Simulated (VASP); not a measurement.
# Settings for Li: self-consistent run

Li, Fm-3m (no. 225), 1 atom in the cell. PBE; PAW potentials Li_sv (PBE set). VASP 6.6.1.

Wanted: energy within 0.2 meV/atom; Fermi level within 0.005 eV.

What the run is for: comparing ways to start; Accuracy asked: tight.

POSCAR:
```
Li
1.0
    0.0000000000      2.2020000000      2.2020000000
    2.2020000000      0.0000000000      2.2020000000
    2.2020000000      2.2020000000      0.0000000000
Li
1
Direct
    0.0000000000      0.0000000000      0.0000000000
```

## How the run starts (with a second run first, the time holds both)

| How the run starts (with a second run first, the time holds both) | Energy less reference (meV/atom) | Fermi level (eV) | Time (s) |
|---|---|---|---|
| from scratch: 9 SCF iterations | 0.00 | 0.5187 | 7.3 |
| orbitals of a nearby geometry (ISTART 1): 9 + 8 SCF iterations | 0.00 | 0.5186 | 23 |
| orbitals and density of a nearby geometry: 9 + 5 SCF iterations | 0.01 | 0.5187 | 23 |
| density of a nearby geometry (ICHARG 1): 9 + 10 SCF iterations | 0.00 | 0.5187 | 32 |
| orbitals in the old basis (ISTART 2), symmetry off: 8 + 9 SCF iterations | -0.11 | 0.5186 | 176 |

Chosen: from scratch: 9 SCF iterations; no other choice that stays within the tolerance saves 30 % of the time.

The chosen settings are those of the reference run.

## The input

INCAR:
```
SYSTEM = Li
  GGA = PE
  ISMEAR = 1
  SIGMA = 0.1
  LWAVE = .False.
  LCHARG = .False.
  ISIF = 2
  PREC = Accurate
  LASPH = .True.
  LREAL = .False.
  ALGO = Normal
  EDIFF = 1E-6
  NELM = 120
  GGA_COMPAT = .False.
  ENCUT = 800
```

KPOINTS:
```
k-points
0
Gamma
  13 13 13
```

Commands:
```
cat potpaw_PBE.64/Li_sv/POTCAR > POTCAR
mpirun -np 1 vasp_std > vasp.out
```

The chosen input took VASP 6.6.1 7.3 s on 1 core (Intel Xeon Platinum 8488C (Sapphire Rapids)), a shared host.

## An input that fails: restart asked without its files

VASP's message: ERROR: charge density could not be read from file CHGCAR for ICHARG>10.

Changes against the starting input:
```
- NELM = 120
+ NELM = 60
+ ICHARG = 11
```
